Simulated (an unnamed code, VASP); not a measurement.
**Y3Sn: VASP beside the unnamed code**

The input INCAR:

```
SYSTEM = Y3Sn
  PREC = Accurate
  ENCUT = 520
  EDIFF = 1E-6
  ISMEAR = 0
  SIGMA = 0.1
  LREAL = .FALSE.
  LASPH = .TRUE.
  NELM = 100
  ALGO = Normal
  ISIF = 2
  LWAVE = .FALSE.
  LCHARG = .TRUE.
  LELF = .TRUE.
  LVHAR = .TRUE.
  NBANDS = 32
```

The input KPOINTS:

```
regular mesh
0
G
  10 10 10
  0 0 0
```

POSCAR

```
Y3Sn
1.0
    0.0000000000      3.7812144453      3.7812144453
    3.7812144453      0.0000000000      3.7812144453
    3.7812144453      3.7812144453      0.0000000000
Y Sn
3 1
Direct
    0.0000000000      0.0000000000      0.0000000000
    0.2500000000      0.2500000000      0.2500000000
    0.7500000000      0.7500000000      0.7500000000
    0.5000000000      0.5000000000      0.5000000000
```

Input for the unnamed code:

```yaml
crystal:
  lattice:
    - [0.0, 3.7812144453, 3.7812144453]
    - [3.7812144453, 0.0, 3.7812144453]
    - [3.7812144453, 3.7812144453, 0.0]
  atoms:
    - { symbol: "Y", position: [0.0, 0.0, 0.0] }
    - { symbol: "Y", position: [0.25, 0.25, 0.25] }
    - { symbol: "Y", position: [0.75, 0.75, 0.75] }
    - { symbol: Sn, position: [0.5, 0.5, 0.5] }
basis:
  ecutwfc: 420
kpoints:
  mp_grid: { grid: [10, 10, 10] }
hamiltonian:
  xc: lda
scf:
  occupations: { method: gaussian, width: 0.1 }
output:
  forces: true
  stress: true
  eigenvalues: true
  populations: true
```

Alike in both runs: task single point; functional LDA; k mesh 10 × 10 × 10; occupations gaussian, width 0.1 eV; no spin polarisation.

|  | VASP | unnamed code |
| --- | --- | --- |
| version | VASP 6.6.1 | unnamed code |
| potentials or method | VASP PAW LDA potentials, release 64 (Y_sv, Sn_d) | scalar-relativistic, plane waves, PAW |
| plane-wave cutoff (eV) | 520 | 420 |
| valence electrons in the cell | 47 | 47 |

The unnamed code gave:

* gap on the k mesh at the Fermi level (eV): none
* pressure (GPa): -2.3

Which values does VASP return?

gap on the k mesh at the Fermi level (eV): none; pressure (GPa): -2.4.

A gap of «none» marks a metal or a gap that the smearing closes.

Time and hardware:

- unnamed code: 30 s of wall time on 1 thread (processor not recorded), started by `dft run input.yaml --threads 1 --pin off --max-ram 1331MiB --backend cpu --events-out ev --progress --plain --runs-dir out`.

Each run was timed once on a shared host, so it is rough. A run may also have computed things that aren't shown. The unnamed code was a development build.
